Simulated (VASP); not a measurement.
A run of VASP 6.6.1:

INCAR

```
PREC = Accurate
ENCUT = 520
EDIFF = 1E-8
ISMEAR = -1
SIGMA = 0.01
LREAL = Auto
LASPH = True
NELM = 80
ALGO = Normal
ISIF = 2
LWAVE = False
LCHARG = False
GGA = PE
LEFG = True
NBANDS = 69
```

The input KPOINTS:

```
Automatic mesh
0
Gamma
  4 4 4
```

File POSCAR:

```
CsLi15O8
1.0
    0.0000000000      4.6537087638      4.6537087638
    4.6537087638      0.0000000000      4.6537087638
    4.6537087638      4.6537087638      0.0000000000
Cs Li O
1 15 8
Direct
    0.3750000000      0.3750000000      0.3750000000
    0.3750000000      0.3750000000      0.8750000000
    0.3750000000      0.8750000000      0.3750000000
    0.3750000000      0.8750000000      0.8750000000
    0.8750000000      0.3750000000      0.3750000000
    0.8750000000      0.3750000000      0.8750000000
    0.8750000000      0.8750000000      0.3750000000
    0.8750000000      0.8750000000      0.8750000000
    0.1250000000      0.1250000000      0.1250000000
    0.1250000000      0.1250000000      0.6250000000
    0.1250000000      0.6250000000      0.1250000000
    0.1250000000      0.6250000000      0.6250000000
    0.6250000000      0.1250000000      0.1250000000
    0.6250000000      0.1250000000      0.6250000000
    0.6250000000      0.6250000000      0.1250000000
    0.6250000000      0.6250000000      0.6250000000
    0.0000000000      0.0000000000      0.0000000000
    0.0000000000      0.0000000000      0.5000000000
    0.0000000000      0.5000000000      0.0000000000
    0.0000000000      0.5000000000      0.5000000000
    0.5000000000      0.0000000000      0.0000000000
    0.5000000000      0.0000000000      0.5000000000
    0.5000000000      0.5000000000      0.0000000000
    0.5000000000      0.5000000000      0.5000000000
```

Potentials or basis: VASP PAW PBE potentials, release 64 (Cs_sv, Li_sv, O).

The run is started by

```sh
$ cat potpaw_PBE.64/Cs_sv/POTCAR potpaw_PBE.64/Li_sv/POTCAR potpaw_PBE.64/O/POTCAR > POTCAR
$ mpirun -np 1 vasp_std > vasp.out
```

Hardware: 1 thread of Intel(R) Xeon(R) 6975P-C (Granite Rapids), on a shared host.

**Question.** Estimate the wall time of this run.

**Answer.** Wall time 3.3 min on 1 thread of Intel(R) Xeon(R) 6975P-C (Granite Rapids) (shared host), peak memory 0.38 GiB. Counts: scf iterations 19, k points 8.
